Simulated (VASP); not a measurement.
# LuSe (Fm-3m) in VASP: further runs

Runs on LuSe. Level: LDA. Tasks: single point, relaxation of cell and atoms.

Program: VASP 6.6.1. These are calculated values, not measurements. Logs are shortened: lines on timing, memory, paths and dates and some standing lists are left out, and cuts for length are marked.

## Step 1: The cell of the first run

It takes space group Fm-3m (No. 225, cubic). Conventional cell: a = 5.494 Å, b = 5.494 Å, c = 5.494 Å, α = 90.00°, β = 90.00°, γ = 90.00°. Lu (site symmetry m-3m) has 6 Se at 2.75 Å within 3.6 Å. Se (site symmetry m-3m) has 6 Lu at 2.75 Å within 3.6 Å.

## Step 2: Single point, LDA

File INCAR:

```
PREC = Accurate ; ENCUT = 520
EDIFF = 1E-6 ; ISMEAR = 0
SIGMA = 0.1 ; LREAL = False
LASPH = True ; NELM = 100
ALGO = Normal ; ISIF = 2
LWAVE = False ; LCHARG = False
GGA = CA ; NBANDS = 22
```

File KPOINTS:

```
regular mesh
0
Gamma
  14 14 14
```

File POSCAR:

```
LuSe
1.0
    0.0000000000      2.7472447068      2.7472447068
    2.7472447068      0.0000000000      2.7472447068
    2.7472447068      2.7472447068      0.0000000000
Lu Se
1 1
Direct
    0.0000000000      0.0000000000      0.0000000000
    0.5000000000      0.5000000000      0.5000000000
```

Potentials or basis: VASP PAW PBE potentials, release 64 (Lu, Se).

Command:

```
$ cat potpaw_PBE.64/Lu/POTCAR potpaw_PBE.64/Se/POTCAR > POTCAR
$ mpirun -np 1 vasp_std > vasp.out
```

OUTCAR:

```text
PREC = Accurate
   ENCUT = 520
   EDIFF = 1E-6
   ISMEAR = 0
   LREAL = False
   LASPH = True
   NELM = 100
   ISIF = 2
   GGA = CA

 ion  position               nearest neighbor table
   1  0.000  0.000  0.000-   2 2.75   2 2.75   2 2.75   2 2.75   2 2.75   2 2.75
   2  0.500  0.500  0.500-   1 2.75   1 2.75   1 2.75   1 2.75   1 2.75   1 2.75

  LATTYP: Found a face centered cubic cell.
 ALAT       =     5.4944894136

  Lattice vectors:

 A1 = (   0.0000000000,   2.7472447068,   2.7472447068)
 A2 = (   2.7472447068,   0.0000000000,   2.7472447068)
 A3 = (   2.7472447068,   2.7472447068,   0.0000000000)

Analysis of symmetry for initial positions (statically):
=====================================================================
 Subroutine PRICEL returns:
 Original cell was already a primitive cell.

 Routine SETGRP: Setting up the symmetry group for a
 face centered cubic supercell.

 Subroutine GETGRP returns: Found 48 space group operations
 (whereof 48 operations were pure point group operations)
 out of a pool of 48 trial point group operations.

The static configuration has the point symmetry O_h .

Analysis of symmetry for dynamics (positions and initial velocities):
=====================================================================
 Subroutine PRICEL returns:
 Original cell was already a primitive cell.

 Routine SETGRP: Setting up the symmetry group for a
 face centered cubic supercell.

 Subroutine GETGRP returns: Found 48 space group operations
 (whereof 48 operations were pure point group operations)
 out of a pool of 48 trial point group operations.

The dynamic configuration has the point symmetry O_h .

 Subroutine INISYM returns: Found 48 space group operations
 (whereof 48 operations are pure point group operations),
 and found     1 'primitive' translations

----------------------------------------------------------------------------------------

                                     Primitive cell

  volume of cell :      41.4689

  direct lattice vectors                    reciprocal lattice vectors
     0.000000000  2.747244707  2.747244707    -0.182000533  0.182000533  0.182000533
     2.747244707  0.000000000  2.747244707     0.182000533 -0.182000533  0.182000533
     2.747244707  2.747244707  0.000000000     0.182000533  0.182000533 -0.182000533

  length of vectors
     3.885190724  3.885190724  3.885190724     0.315234170  0.315234170  0.315234170

  position of ions in fractional coordinates (direct lattice)
     0.000000000  0.000000000  0.000000000
     0.500000000  0.500000000  0.500000000

  ion indices of the primitive-cell ions
   primitive index   ion index
                 1           1
                 2           2

----------------------------------------------------------------------------------------

 KPOINTS: regular mesh

Automatic generation of k-mesh.
 Grid dimensions read from file:
 generate k-points for:   14   14   14

 Generating k-lattice:

  Cartesian coordinates                     Fractional coordinates (reciprocal lattice)
    -0.013000038  0.013000038  0.013000038     0.071428571  0.000000000  0.000000000
     0.013000038 -0.013000038  0.013000038     0.000000000  0.071428571  0.000000000
     0.013000038  0.013000038 -0.013000038     0.000000000  0.000000000  0.071428571

  Length of vectors
     0.022516726  0.022516726  0.022516726

  Shift w.r.t. Gamma in fractional coordinates (k-lattice)
     0.000000000  0.000000000  0.000000000

 Subroutine IBZKPT returns following result:
 ===========================================

 Found    104 irreducible k-points:

 Following reciprocal coordinates:
            Coordinates               Weight
  0.000000  0.000000  0.000000      1.000000
  0.071429  0.000000  0.000000      8.000000
  0.142857  0.000000  0.000000      8.000000
  0.214286  0.000000  0.000000      8.000000
  0.285714  0.000000  0.000000      8.000000
  0.357143  0.000000  0.000000      8.000000
[... 16 lines left out ...]
  0.214286  0.142857  0.000000     24.000000
  0.285714  0.142857  0.000000     24.000000
 [... further k-points ...]
   k-points           NKPTS =    104   k-points in BZ     NKDIM =    104   number of bands    NBANDS=     22
   number of dos      NEDOS =    301   number of ions     NIONS =      2
   total plane-waves  NPLWV =  27000
   dimension x,y,z NGX =    30 NGY =   30 NGZ =   30
   dimension x,y,z NGXF=    60 NGYF=   60 NGZF=   60
   ions per type =               1   1
   NGX,Y,Z   is equivalent  to a cutoff of  12.84, 12.84, 12.84 a.u.
   NGXF,Y,Z  is equivalent  to a cutoff of  25.67, 25.67, 25.67 a.u.
 SYSTEM =  unknown system
   PREC   = accura    normal or accurate (medium, high low for compatibility)
   ISTART =      0    job   : 0-new  1-cont  2-samecut
   ICHARG =      2    charge: 1-file 2-atom 10-const
   ISPIN  =      1    spin polarized calculation?
   LNONCOLLINEAR =      F non collinear calculations
   LSORBIT =      F    spin-orbit coupling
   LASPH  =      T    aspherical Exc in radial PAW
   ENCUT  =  520.0 eV  38.22 Ry    6.18 a.u.   7.22  7.22  7.22*2*pi/ulx,y,z
   NELM   =    100;   NELMIN=  2; NELMDL= -5     # of ELM steps
   EDIFF  = 0.1E-05   stopping-criterion for ELM
   LREAL  =      F    real-space projection
   EDIFFG = 0.1E-04   stopping-criterion for IOM
   NSW    =      0    number of steps for IOM
   IBRION =     -1    ionic relax: 0-MD 1-quasi-New 2-CG
   NFREE  =      0    steps in history (QN), initial steepest desc. (CG)
   ISIF   =      2    stress and relaxation
   ISYM   =      2    0-nonsym 1-usesym 2-fastsym
   POTIM  = 0.5000    time-step for ionic-motion
   TEBEG  =    0.0;   TEEND  =   0.0 temperature during run
   PSTRESS=    0.0 pullay stress
   NELECT =      31.0000    total number of electrons
   NUPDOWN=      -1.0000    fix difference up-down
   EMIN   =  10.00;   EMAX   =-10.00  energy-range for DOS
   EFERMI =   0.00;   METHOD = LEGACY
   ISMEAR =     0;   SIGMA  =   0.10  broadening in eV -4-tet -1-fermi 0-gaus
   EFERMI_NEDOS =   21; number of points for ismear=-14 and -15
   IALGO  =     38    algorithm
   IMIX   =      4    mixing-type and parameters
     AMIX     =   0.40;   BMIX     =  1.00
     AMIX_MAG =   1.60;   BMIX_MAG =  1.00
  volume/ion in A,a.u.               =      20.73       139.92
  Fermi-wavevector in a.u.,A,eV,Ry     =   1.485781  2.807718 30.035464  2.207544
  Thomas-Fermi vector in A             =   2.599149
   LORBIT       =      0    0 simple, 1 ext, 2 COOP (PROOUT), +10 PAW based schemes
   GGA     = CA    functional components
   LHFCALC =     F    Hartree Fock is set to
   AEXX    =    0.0000 exact exchange contribution
   IVDW    =     0    specifies the selected vdW correction
   LEPSILON=     F    determine dielectric tensor
   LRPA    =     F    only Hartree local field effects (RPA)
 non-spin polarized calculation
 Gauss-broadening in eV      SIGMA  =   0.10
  energy-cutoff  :      520.00
  volume of cell :       41.47
 maximum number of plane-waves:      1139
 NGX is ok and might be reduce to    30
   NGX = 15   NGY = 15   NGZ = 15

 number of electron      31.0000003 magnetization

 Free energy of the ion-electron system (eV)
  ---------------------------------------------------
  ext. energy  EPLUGINS =         0.00000000
  ---------------------------------------------------
  free energy    TOTEN  =       -12.72436150 eV

  energy without entropy =      -12.71885725  energy(sigma->0) =      -12.72160938

 E-fermi :   5.8445     XC(G=0): -11.6210

 val. band max:        5.8397970976   @ k =  -0.1429   0.2143   0.0714
 cond. band min:       5.8518350221   @ k =   0.3571   0.1429   0.0714
 fundamental gap:      0.0120379245
 Fermi energy:         5.8445495901

 k-point     1 :       0.0000    0.0000    0.0000
  band No.  band energies     occupation
      1     -51.0581      2.00000
      2     -21.9306      2.00000
      3     -21.9306      2.00000
      4     -21.9306      2.00000
      5     -10.1386      2.00000
      6      -0.3474      2.00000
[... 14 lines left out ...]
     21       6.5088      0.00000
     22      12.5568      0.00000

 k-point     2 :       0.0714    0.0000    0.0000
  band No.  band energies     occupation
      1     -51.0578      2.00000
      2     -21.9431      2.00000
      3     -21.9315      2.00000
      4     -21.9315      2.00000
      5     -10.0780      2.00000
      6      -0.3593      2.00000
[... 14 lines left out ...]
     21       6.9430      0.00000
     22      12.8074      0.00000

 k-point     3 :       0.1429    0.0000    0.0000
  band No.  band energies     occupation
      1     -51.0569      2.00000
      2     -21.9779      2.00000
      3     -21.9339      2.00000
      4     -21.9339      2.00000
      5      -9.9041      2.00000
      6      -0.4031      2.00000
[... 14 lines left out ...]
     21       7.9945      0.00000
     22      13.4762      0.00000

 k-point     4 :       0.2143    0.0000    0.0000
  band No.  band energies     occupation
      1     -51.0555      2.00000
      2     -22.0273      2.00000
      3     -21.9374      2.00000
      4     -21.9374      2.00000
      5      -9.6394      2.00000
      6      -0.5250      2.00000
[... 14 lines left out ...]
     21       9.1748      0.00000
     22      14.0064      0.00000

 k-point     5 :       0.2857    0.0000    0.0000
  band No.  band energies     occupation
      1     -51.0540      2.00000
      2     -22.0811      2.00000
      3     -21.9413      2.00000
      4     -21.9413      2.00000
      5      -9.3225      2.00000
      6      -0.8803      2.00000
[... 14 lines left out ...]
     21      10.0470      0.00000
     22      13.5384      0.00000

 k-point     6 :       0.3571    0.0000    0.0000
  band No.  band energies     occupation
      1     -51.0526      2.00000
      2     -22.1288      2.00000
      3     -21.9448      2.00000
      4     -21.9448      2.00000
      5      -9.0096      2.00000
      6      -1.4412      2.00000
[... 14 lines left out ...]
     21      10.8893      0.00000
     22      13.7527      0.00000

 k-point     7 :       0.4286    0.0000    0.0000
  band No.  band energies     occupation
      1     -51.0517      2.00000
      2     -22.1613      2.00000
      3     -21.9472      2.00000
      4     -21.9472      2.00000
      5      -8.7728      2.00000
      6      -1.8848      2.00000
[... 324 lines left out ...]
      6      -0.4441      2.00000
[... 14 lines left out ...]
     21       8.9228      0.00000
     22      13.9061      0.00000

 k-point    21 :      -0.0714    0.0714    0.0000
  band No.  band energies     occupation
      1     -51.0573      2.00000
      2     -21.9600      2.00000
      3     -21.9380      2.00000
      4     -21.9306      2.00000
      5      -9.9811      2.00000
      6      -0.3801      2.00000
[... 14 lines left out ...]
     21       7.7930      0.00000
     22      13.1990      0.00000

 k-point    22 :       0.1429    0.1429    0.0000
  band No.  band energies     occupation
      1     -51.0564      2.00000
      2     -21.9731      2.00000
      3     -21.9446      2.00000
      4     -21.9446      2.00000
      5      -9.8484      2.00000
      6      -0.4097      2.00000
[... 14 lines left out ...]
     21       9.6112      0.00000
     22      13.7784      0.00000

 k-point    23 :       0.2143    0.1429    0.0000
  band No.  band energies     occupation
      1     -51.0554      2.00000
      2     -22.0041      2.00000
      3     -21.9511      2.00000
      4     -21.9481      2.00000
      5      -9.6785      2.00000
      6      -0.4805      2.00000
[... 14 lines left out ...]
     21      10.7336      0.00000
     22      14.4047      0.00000

 k-point    24 :       0.2857    0.1429    0.0000
  band No.  band energies     occupation
      1     -51.0541      2.00000
      2     -22.0477      2.00000
      3     -21.9566      2.00000
      4     -21.9517      2.00000
      5      -9.4430      2.00000
      6      -0.6643      2.00000
[... 14 lines left out ...]
     21      11.5864      0.00000
     22      13.7688      0.00000

 [... further k-points ...]

------------------------ aborting loop because EDIFF is reached ----------------------------------------

  FORCE on cell =-STRESS in cart. coord.  units (eV):
  Direction    XX          YY          ZZ          XY          YZ          ZX
  --------------------------------------------------------------------------------------
  -------------------------------------------------------------------------------------
  Total        0.2150187      0.2150187      0.2150187      0.0000000     -0.0000000      0.0000000
  in kB        8.3073953      8.3073953      8.3073953      0.0000000     -0.0000000      0.0000000
  external PRESSURE =       8.3073953 kB  Pullay stress =       0.0000000 kB

 VOLUME and BASIS-vectors are now :
 -----------------------------------------------------------------------------
  energy-cutoff  :      520.00
  volume of cell :       41.47
      direct lattice vectors                 reciprocal lattice vectors
     0.000000000  2.747244707  2.747244707    -0.182000533  0.182000533  0.182000533
     2.747244707  0.000000000  2.747244707     0.182000533 -0.182000533  0.182000533
     2.747244707  2.747244707  0.000000000     0.182000533  0.182000533 -0.182000533

 POSITION                                       TOTAL-FORCE (eV/Angst)
 -----------------------------------------------------------------------------------
      0.00000      0.00000      0.00000         0.000000      0.000000     -0.000000
      2.74724      2.74724      2.74724        -0.000000      0.000000      0.000000
 -----------------------------------------------------------------------------------
    total drift:                               -0.000000      0.000000      0.000000

  FREE ENERGIE OF THE ION-ELECTRON SYSTEM (eV)
  ---------------------------------------------------
  free  energy   TOTEN  =       -12.7243615030 eV

  energy  without entropy=      -12.7188572478  energy(sigma->0) =      -12.72160938
```

Wall time 3.2 min (1 thread of AMD EPYC 7R43 (Zen 3), shared host); peak memory 0.19 GiB.

What came out:

| Item | Value |
| --- | --- |
| Free energy | -12.7244 eV |
| Pressure | 0.8 GPa |
| Band gap on the k mesh | zero (an odd number of electrons rules out a gap without spin polarisation) |

Levels at points of the mesh, in eV from the Fermi level:
| k point | band 14 | band 15 | band 16 | band 17 | band 18 | band 19 |
| --- | --- | --- | --- | --- | --- | --- |
| (0.00, 0.00, 0.00) | -2.80 | -2.80 | -0.30 | -0.30 | -0.30 | 0.65 |
| (0.50, 0.00, 0.00) | -5.25 | -5.25 | 1.81 | 2.70 | 2.77 | 2.77 |
| (0.50, 0.50, 0.00) | -3.94 | -3.94 | -2.53 | 1.38 | 2.00 | 3.88 |

Caveat: the PAW data sets were made with another functional, which shifts forces and pressure a little; spin-orbit coupling is left out, which moves the levels of the heavy elements; an odd number of electrons without spin polarisation forces a metal; a magnetic or distorted state may lie lower.

## Step 3: Relaxation of cell and atoms, LDA

This run uses another cell than the first one, of 22.41 Å³/atom.

File INCAR:

```
SYSTEM = LuSe
PREC = Accurate
ENCUT = 600
EDIFF = 1E-6
ISMEAR = 0
SIGMA = 0.1
LREAL = .FALSE.
LASPH = .TRUE.
NELM = 100
ALGO = Normal
ISIF = 3
LWAVE = .FALSE.
LCHARG = .FALSE.
GGA = CA
IBRION = 2
NSW = 70
EDIFFG = -0.005
```

File KPOINTS:

```
regular mesh
0
G
  14 14 14
  0 0 0
```

File POSCAR:

```
LuSe
1.0
    0.0000000000      2.8194408342      2.8194408342
    2.8194408342      0.0000000000      2.8194408342
    2.8194408342      2.8194408342      0.0000000000
Lu Se
1 1
Direct
    0.0000000000      0.0000000000      0.0000000000
    0.5000000000      0.5000000000      0.5000000000
```

Potentials or basis: VASP PAW PBE potentials, release 64 (Lu, Se).

Command:

```
$ cat potpaw_PBE.64/Lu/POTCAR potpaw_PBE.64/Se/POTCAR > POTCAR
$ mpirun -np 1 vasp_std > vasp.out
```

Run time: 19 min. Hardware: 1 thread of AMD EPYC 7R43 (Zen 3), shared host; peak memory 0.23 GiB.

It converged, with:

- Free energy: -12.7258 eV
- Relaxed volume: 20.91 Å³/atom
- Relaxed cell: a = 3.896 Å, b = 3.896 Å, c = 3.896 Å, α = 60.00°, β = 60.00°, γ = 60.00°
- Space group after relaxing (to 0.1 Å): Fm-3m (No. 225)
- Energy gained by relaxing: 30.0 meV/atom
- Ionic steps: 14
- Pressure after relaxing: 0.0 GPa
- Band gap on the k mesh: zero (an odd number of electrons rules out a gap without spin polarisation)

The path:
```tsv
step	energy change (eV)	largest force (eV/Å)	pressure (GPa)	volume (Å³)
1	0.0000	0.0000	-5.99	44.82
2	-0.0194	0.0000	5.90	39.61
3	-0.0600	0.0000	0.14	41.86
4	-0.0599	0.0000	-0.20	41.92
5	-0.0599	0.0000	-0.28	41.91
6	-0.0599	0.0000	-0.21	41.90
7	-0.0599	0.0000	-0.19	41.90
8	-0.0599	0.0000	-0.19	41.90
9	-0.0599	0.0000	-0.15	41.90
10	-0.0599	0.0000	-0.13	41.89
11	-0.0599	0.0000	-0.24	41.89
12	-0.0599	0.0000	-0.19	41.88
13	-0.0599	0.0000	-0.13	41.86
14	-0.0600	0.0000	-0.02	41.82
```

Final structure:
```
CELL_PARAMETERS angstrom
0.00000 2.75495 2.75495
2.75495 0.00000 2.75495
2.75495 2.75495 0.00000
ATOMIC_POSITIONS crystal
Lu 0.00000 0.00000 0.00000
Se 0.50000 0.50000 0.50000
```

Levels at points of the mesh, in eV from the Fermi level:
```tsv
k point	band 14	band 15	band 16	band 17	band 18	band 19
(0.00, 0.00, 0.00)	-2.81	-2.81	-0.29	-0.29	-0.29	0.58
(0.50, 0.00, 0.00)	-5.23	-5.23	1.79	2.67	2.74	2.74
(0.50, 0.50, 0.00)	-3.95	-3.95	-2.50	1.33	1.98	3.84
```

Caveat: the PAW data sets were made with another functional, which shifts forces and pressure a little; spin-orbit coupling is left out, which moves the levels of the heavy elements; an odd number of electrons without spin polarisation forces a metal; a magnetic or distorted state may lie lower. Zero-point motion and thermal expansion aren't in these numbers.
